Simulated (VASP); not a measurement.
# CaF2 (Fluorite): the band gap, functional by functional, part 2 of 2

Aim: the gap of CaF2 (Fluorite) on one structure at many levels of theory. The starting structure is a measured crystal structure from the Crystallography Open Database. Cell and atoms stay as given. Meshes and data sets differ where the inputs say so.

VASP 6.6.1.

Results so far: LDA 6.907 eV; PBE 7.282 eV; r2SCAN 7.949 eV.

## 5. Bands with TB-mBJ

Level of this step: TB-mBJ; plane waves and PAW (Ca_sv, F) (VASP).

TB-mBJ is a local potential fitted to gaps: it costs far less than a hybrid but gives no energy. Its energies, forces and stress mean nothing.

INCAR reads:

```
SYSTEM = CaF2
PREC = Accurate
ENCUT = 460
EDIFF = 1E-06
NELM = 150
ISMEAR = 0
SIGMA = 0.03
LREAL = .FALSE.
ALGO = Normal
METAGGA = MBJ
LASPH = .TRUE.
NBANDS = 25
LORBIT = 11
LWAVE = .FALSE.
LCHARG = .FALSE.
KPAR = 4
```

POSCAR reads:

```
CaF2
1.0
    0.0000000000      2.7310000000      2.7310000000
    2.7310000000      0.0000000000      2.7310000000
    2.7310000000      2.7310000000      0.0000000000
Ca F
1 2
Direct
    0.0000000000      0.0000000000      0.0000000000
    0.7500000000      0.7500000000      0.7500000000
    0.2500000000      0.2500000000      0.2500000000
```

KPOINTS reads:

```
Automatic mesh
0
Gamma
8 8 8
0 0 0
```

KPOINTS_OPT reads:

```
Line mode
10
Line-mode
Reciprocal
  0.00000000   0.00000000   0.00000000 GAMMA
  0.50000000   0.00000000   0.50000000 X

  0.50000000   0.00000000   0.50000000 X
  0.50000000   0.25000000   0.75000000 W

  0.50000000   0.25000000   0.75000000 W
  0.37500000   0.37500000   0.75000000 K

  0.37500000   0.37500000   0.75000000 K
  0.00000000   0.00000000   0.00000000 GAMMA

  0.00000000   0.00000000   0.00000000 GAMMA
  0.50000000   0.50000000   0.50000000 L

  0.50000000   0.50000000   0.50000000 L
  0.62500000   0.25000000   0.62500000 U

  0.62500000   0.25000000   0.62500000 U
  0.50000000   0.25000000   0.75000000 W

  0.50000000   0.25000000   0.75000000 W
  0.50000000   0.50000000   0.50000000 L

  0.50000000   0.50000000   0.50000000 L
  0.37500000   0.37500000   0.75000000 K

  0.62500000   0.25000000   0.62500000 U
  0.50000000   0.00000000   0.50000000 X
```

Potentials, in the order of the species: Ca_sv and F (PBE family, release 64).

Started as:

```console
$ mpirun -np 4 vasp_std
```

Numbers of over 12 decimals in the logs are rounded to 6 here.

The log of the run:

```text
[banner, memory and clock lines left out]
running    4 mpi-ranks, on    1 nodes
[...]
[... a notice as in an earlier step ...]

 LDA part: xc-table for (None), standard interpolation
 POSCAR, INCAR and KPOINTS ok, starting setup
[...]
entering main loop
       N       E                     dE             d eps       ncg     rms          rms(c)
DAV:   1     0.264571422664E+03    0.26457E+03   -0.11895E+04  1450   0.883E+02
DAV:   2     0.737256709267E+02   -0.19085E+03   -0.18274E+03  1696   0.270E+02
DAV:   3     0.651324152823E+02   -0.85933E+01   -0.85086E+01  1855   0.573E+01
DAV:   4     0.649174157230E+02   -0.21500E+00   -0.21485E+00  1611   0.792E+00
[...]
DAV:  40     0.672361206000E+02    0.45527E-05   -0.10839E-10   752   0.637E-05    0.179E-05
DAV:  41     0.672361325474E+02    0.11947E-04   -0.31648E-11   752   0.389E-05    0.775E-06
DAV:  42     0.672361325335E+02   -0.13908E-07   -0.28270E-12   752   0.214E-05
   1 F= 0.67236133E+02 E0= 0.67236133E+02  d E =-.991136E-18
 Start KPOINTS_OPT (optional k-point list driver)
k-point batch [1-29\100]
       N       E                     dE             ncg
DAV:   1    -0.147724182677E+04   -0.22809E+05     1450
DAV:   2    -0.740852041475E+04   -0.59313E+04     1729
DAV:   3    -0.764640429133E+04   -0.23788E+03     1770
DAV:   4    -0.765183243422E+04   -0.54281E+01     1713
DAV:   5    -0.765194180722E+04   -0.10937E+00     1644
DAV:   6    -0.765194485243E+04   -0.30452E-02     1635
DAV:   7    -0.765194495215E+04   -0.99713E-04     1575
DAV:   8    -0.765194495574E+04   -0.35931E-05     1289
DAV:   9    -0.765194495591E+04   -0.16579E-06      956
[...]
k-point batch [88-100\100]
       N       E                     dE             ncg
DAV:   1     0.122025919797E+05   -0.12376E+05      650
DAV:   2     0.949548441235E+04   -0.27071E+04      765
DAV:   3     0.938832414762E+04   -0.10716E+03      810
DAV:   4     0.938601458360E+04   -0.23096E+01      751
DAV:   5     0.938597216058E+04   -0.42423E-01      734
DAV:   6     0.938597109843E+04   -0.10621E-02      745
DAV:   7     0.938597106690E+04   -0.31532E-04      663
DAV:   8     0.938597106590E+04   -0.99890E-06      607
```

It took 2.5 min on 4 MPI ranks of AMD EPYC 7R43, shared host; peak memory 0.59 GiB; 9.9 min of CPU time.

Parts of OUTCAR (step 5):

```text
  Total     -100.3931683   -100.3931683   -100.3931683     -0.0000000      0.0000000      0.0000000
  in kB    -3948.3863940  -3948.3863940  -3948.3863940     -0.0000000      0.0000000      0.0000000
  external PRESSURE =   -3948.3863940 kB  Pullay stress =       0.0000000 kB

 POSITION                                       TOTAL-FORCE (eV/Angst)
 -----------------------------------------------------------------------------------
      0.00000      0.00000      0.00000        -0.000000      0.000000     -0.000000
      4.09650      4.09650      4.09650         0.000000      0.000000     -0.000000
      1.36550      1.36550      1.36550        -0.000000     -0.000000      0.000000
 -----------------------------------------------------------------------------------
    total drift:                                0.000000      0.000000      0.000000

  FREE ENERGIE OF THE ION-ELECTRON SYSTEM (eV)
  ---------------------------------------------------
  free  energy   TOTEN  =        67.2361325335 eV

  energy  without entropy=       67.2361325335  energy(sigma->0) =       67.23613253

[... 2 parts as in an earlier step ...]

[... 1 further part left out ...]
[key lines of the parts left out:]
E-fermi :   0.7424
```

TB-mBJ gives a direct gap of 10.246 eV. The least gap is +3.339 eV from that of LDA.

## 6. Bands with HSE06

HSE06 mixes in a quarter of exact exchange at short range, at far higher cost; in semiconductors this cures much of the gap error, while metals seldom gain. This run uses a 5×5×5 mesh. Its starting orbitals come from a semilocal run on the same mesh, not shown.

INCAR reads:

```
SYSTEM = CaF2
PREC = Accurate
ENCUT = 460
EDIFF = 1E-06
NELM = 100
ISMEAR = 0
SIGMA = 0.03
LREAL = .FALSE.
ALGO = Normal
LHFCALC = .TRUE.
AEXX = 0.25
GGA = PE
HFSCREEN = 0.2
LASPH = .TRUE.
NBANDS = 18
PRECFOCK = Fast
LORBIT = 11
LWAVE = .FALSE.
LCHARG = .FALSE.
KPAR = 4
```

POSCAR is that of step 5.

KPOINTS reads:

```
Automatic mesh
0
Gamma
5 5 5
0 0 0
```

KPOINTS_OPT is that of step 5.

Started as:

```console
$ mpirun -np 4 vasp_std
```

The log of the run:

```text
[banner, memory and clock lines left out]
running    4 mpi-ranks, on    1 nodes
[...]
LDA part: xc-table for (Slater+PW92), standard interpolation
 found WAVECAR, reading the header
 POSCAR, INCAR and KPOINTS ok, starting setup
[...]
reading WAVECAR
 the WAVECAR file was read successfully
 initial charge from wavefunction
 entering main loop
       N       E                     dE             d eps       ncg     rms          rms(c)
DAV:   1    -0.206978361725E+02   -0.20698E+02   -0.15913E+00   384   0.111E+01    0.161E+00
DAV:   2    -0.206435314687E+02    0.54305E-01   -0.15388E-01   360   0.423E+00    0.630E-01
DAV:   3    -0.206378988189E+02    0.56326E-02   -0.60918E-02   390   0.182E+00    0.368E-01
DAV:   4    -0.206383084830E+02   -0.40966E-03   -0.22761E-03   460   0.426E-01    0.246E-01
DAV:   5    -0.206377726519E+02    0.53583E-03   -0.88405E-04   390   0.290E-01    0.112E-01
DAV:   6    -0.206376997236E+02    0.72928E-04   -0.13517E-04   418   0.118E-01    0.591E-02
DAV:   7    -0.206376697448E+02    0.29979E-04   -0.14812E-05   476   0.418E-02    0.358E-02
DAV:   8    -0.206376629228E+02    0.68220E-05   -0.89681E-06   418   0.276E-02    0.224E-02
DAV:   9    -0.206376625168E+02    0.40598E-06   -0.25252E-06   362   0.161E-02
   1 F= -.20637663E+02 E0= -.20637663E+02  d E =-.110824E-39
 Start KPOINTS_OPT (optional k-point list driver)
k-point batch [1-10\100]
       N       E                     dE             ncg
DAV:   1    -0.927802217473E+03   -0.49235E+04      360
DAV:   2    -0.326200990003E+04   -0.23342E+04      414
DAV:   3    -0.342108438021E+04   -0.15907E+03      428
DAV:   4    -0.342613022370E+04   -0.50458E+01      546
DAV:   5    -0.342623408338E+04   -0.10386E+00      486
DAV:   6    -0.342623535760E+04   -0.12742E-02      526
DAV:   7    -0.342623538390E+04   -0.26301E-04      488
DAV:   8    -0.342623538441E+04   -0.50992E-06      342
[...]
k-point batch [81-90\100]
       N       E                     dE             ncg
DAV:   1    -0.104093835279E+04   -0.88142E+04      360
DAV:   2    -0.327743730120E+04   -0.22365E+04      398
DAV:   3    -0.342323885242E+04   -0.14580E+03      380
DAV:   4    -0.342817942642E+04   -0.49406E+01      604
DAV:   5    -0.342830896305E+04   -0.12954E+00      520
DAV:   6    -0.342831105569E+04   -0.20926E-02      608
```

Run time: 51 min. Hardware: 4 MPI ranks.

The run was stopped at its time limit.

## 7. Bands with PBE0

PBE0 keeps a quarter of exact exchange at all ranges; it tends to overshoot small gaps. This run uses a 5×5×5 mesh. It starts from the orbitals of an earlier run, not shown.

INCAR: that of step 6 with these lines changed.

```diff
@@ -12,3 +12,2 @@
 GGA = PE
-HFSCREEN = 0.2
 LASPH = .TRUE.
@@ -16,2 +15,3 @@
 PRECFOCK = Fast
+HFRCUT = -1
 LORBIT = 11
```

POSCAR is that of step 6.

KPOINTS is that of step 6.

KPOINTS_OPT is that of step 6.

Started as:

```console
$ mpirun -np 4 vasp_std
```

The log of the run:

```text
[banner, memory and clock lines left out]
running    4 mpi-ranks, on    1 nodes
[...]
LDA part: xc-table for (Slater+PW92), standard interpolation
 found WAVECAR, reading the header
 POSCAR, INCAR and KPOINTS ok, starting setup
[...]
HFRCUT set to (new)   10.672648
 reading WAVECAR
 the WAVECAR file was read successfully
 initial charge from wavefunction
 entering main loop
       N       E                     dE             d eps       ncg     rms          rms(c)
DAV:   1    -0.213707617024E+02   -0.21371E+02   -0.14847E+00   392   0.109E+01    0.155E+00
DAV:   2    -0.213286860385E+02    0.42076E-01   -0.13652E-01   360   0.408E+00    0.661E-01
DAV:   3    -0.213208600609E+02    0.78260E-02   -0.63102E-02   390   0.189E+00    0.348E-01
DAV:   4    -0.213218643047E+02   -0.10042E-02   -0.31793E-03   438   0.457E-01    0.254E-01
DAV:   5    -0.213212926959E+02    0.57161E-03   -0.87454E-04   398   0.294E-01    0.117E-01
DAV:   6    -0.213212276450E+02    0.65051E-04   -0.21366E-04   414   0.140E-01    0.582E-02
DAV:   7    -0.213212039097E+02    0.23735E-04   -0.13517E-05   476   0.432E-02    0.349E-02
DAV:   8    -0.213211981461E+02    0.57636E-05   -0.10256E-05   438   0.284E-02    0.219E-02
DAV:   9    -0.213211987429E+02   -0.59682E-06   -0.32788E-06   384   0.167E-02
   1 F= -.21321199E+02 E0= -.21321199E+02  d E =-.148172E-20
 Start KPOINTS_OPT (optional k-point list driver)
k-point batch [1-10\100]
       N       E                     dE             ncg
DAV:   1    -0.989233503011E+03   -0.49849E+04      360
DAV:   2    -0.335969527586E+04   -0.23705E+04      414
DAV:   3    -0.351904491591E+04   -0.15935E+03      420
DAV:   4    -0.352409545358E+04   -0.50505E+01      546
DAV:   5    -0.352420103104E+04   -0.10558E+00      486
DAV:   6    -0.352420234311E+04   -0.13121E-02      526
DAV:   7    -0.352420237044E+04   -0.27334E-04      504
DAV:   8    -0.352420237094E+04   -0.50468E-06      342
[...]
k-point batch [71-80\100]
       N       E                     dE             ncg
DAV:   1    -0.995872617159E+03   -0.89943E+04      360
```

It took 41 min on 4 MPI ranks.

The run was stopped at its time limit.

## 8. Bands with r2SCAN-EpsX

Here the share of exact exchange is set to the inverse of the computed dielectric constant, since screening weakens exchange. This run uses a 5×5×5 mesh. It starts from the orbitals of an earlier run, not shown.

INCAR: that of step 7 with these lines changed.

```diff
@@ -10,4 +10,4 @@
 LHFCALC = .TRUE.
-AEXX = 0.25
-GGA = PE
+AEXX = 0.433
+METAGGA = R2SCAN
 LASPH = .TRUE.
```

POSCAR is that of step 7.

KPOINTS is that of step 7.

KPOINTS_OPT is that of step 7.

Started as:

```console
$ mpirun -np 4 vasp_std
```

The log of the run:

```text
[banner, memory and clock lines left out]
running    4 mpi-ranks, on    1 nodes
[...]
[... a notice as in an earlier step ...]

 LDA part: xc-table for (None), standard interpolation
 found WAVECAR, reading the header
 POSCAR, INCAR and KPOINTS ok, starting setup
[...]
HFRCUT set to (new)   10.672648
 reading WAVECAR
 the WAVECAR file was read successfully
 initial charge from wavefunction
 entering main loop
       N       E                     dE             d eps       ncg     rms          rms(c)
DAV:   1    -0.292998111793E+02   -0.29300E+02   -0.27525E+00   384   0.174E+01    0.178E+00
DAV:   2    -0.292990621310E+02    0.74905E-03   -0.25014E-01   416   0.554E+00    0.107E+00
DAV:   3    -0.292628395976E+02    0.36223E-01   -0.11368E-01   412   0.282E+00    0.455E-01
DAV:   4    -0.292661689727E+02   -0.33294E-02   -0.25256E-02   400   0.117E+00    0.410E-01
[...]
DAV:   9    -0.292644452417E+02    0.15112E-04   -0.15412E-05   424   0.328E-02    0.180E-02
DAV:  10    -0.292644430361E+02    0.22057E-05   -0.62774E-06   466   0.197E-02    0.120E-02
DAV:  11    -0.292644425749E+02    0.46113E-06   -0.95400E-07   338   0.998E-03
   1 F= -.29264443E+02 E0= -.29264443E+02  d E =-.745390E-26
 Start KPOINTS_OPT (optional k-point list driver)
k-point batch [1-10\100]
       N       E                     dE             ncg
DAV:   1    -0.125297450023E+04   -0.52486E+04      360
DAV:   2    -0.387480269168E+04   -0.26218E+04      390
DAV:   3    -0.407937414016E+04   -0.20457E+03      400
DAV:   4    -0.408649467442E+04   -0.71205E+01      566
DAV:   5    -0.408666842670E+04   -0.17375E+00      492
DAV:   6    -0.408667058178E+04   -0.21551E-02      538
DAV:   7    -0.408667062462E+04   -0.42842E-04      494
DAV:   8    -0.408667062512E+04   -0.49464E-06      396
[...]
k-point batch [61-70\100]
       N       E                     dE             ncg
DAV:   1    -0.130812351176E+04   -0.98790E+04      360
DAV:   2    -0.385244937900E+04   -0.25443E+04      424
```

Run time: 41 min. Hardware: 4 MPI ranks.

The run was stopped at its time limit.

## 9. Comparison

| level | ended | gap (eV) | least direct gap (eV) | mesh | core minutes |
| --- | --- | --- | --- | --- | --- |
| LDA | converged | 6.907 | 7.169 | 8×8×8 | 3.87 |
| PBE | converged | 7.282 | 7.539 | 8×8×8 | 3.47 |
| r2SCAN | converged | 7.949 | 8.207 | 8×8×8 | 15.2 |
| TB-mBJ | converged | 10.246 | 10.246 | 8×8×8 | 10.0 |
| HSE06 | cut off by time | - | - | 5×5×5 | 204.0 |
| PBE0 | cut off by time | - | - | 5×5×5 | 164.0 |
| r2SCAN-EpsX | cut off by time | - | - | 5×5×5 | 164.0 |

Core minutes are wall time times ranks of the run shown, on a shared host.

## 10. What came out

```
gap, LDA    : 6.907 eV
gap, PBE    : 7.282 eV
gap, r2SCAN : 7.949 eV
gap, TB-mBJ : 10.246 eV
```

Without spin-orbit coupling the gap of CaF2 (Fluorite) runs from 6.907 eV (LDA) to 10.246 eV (TB-mBJ). The levels disagree on whether the gap is direct; it is with TB-mBJ. LASPH is on in some of these runs and off in others, which adds a little to the differences. These are gaps between Kohn-Sham or generalised Kohn-Sham levels of a static lattice, without excitons or temperature. No result to use came from HSE06, PBE0 and r2SCAN-EpsX. Further runs on this material are not shown.

[Lines on the potential files, build, host, timing and source positions are cut from VASP's logs without a mark.]

[Logs are printed without paths, hosts, clocks, repeated set-up lines and the standing remarks that a program may print on its own settings, such as how far it seeks lower states.]

[Hosts, paths, dates, database ids (printed as entryN), source tags and the programs' standing remarks are cut or masked in the printed files.]
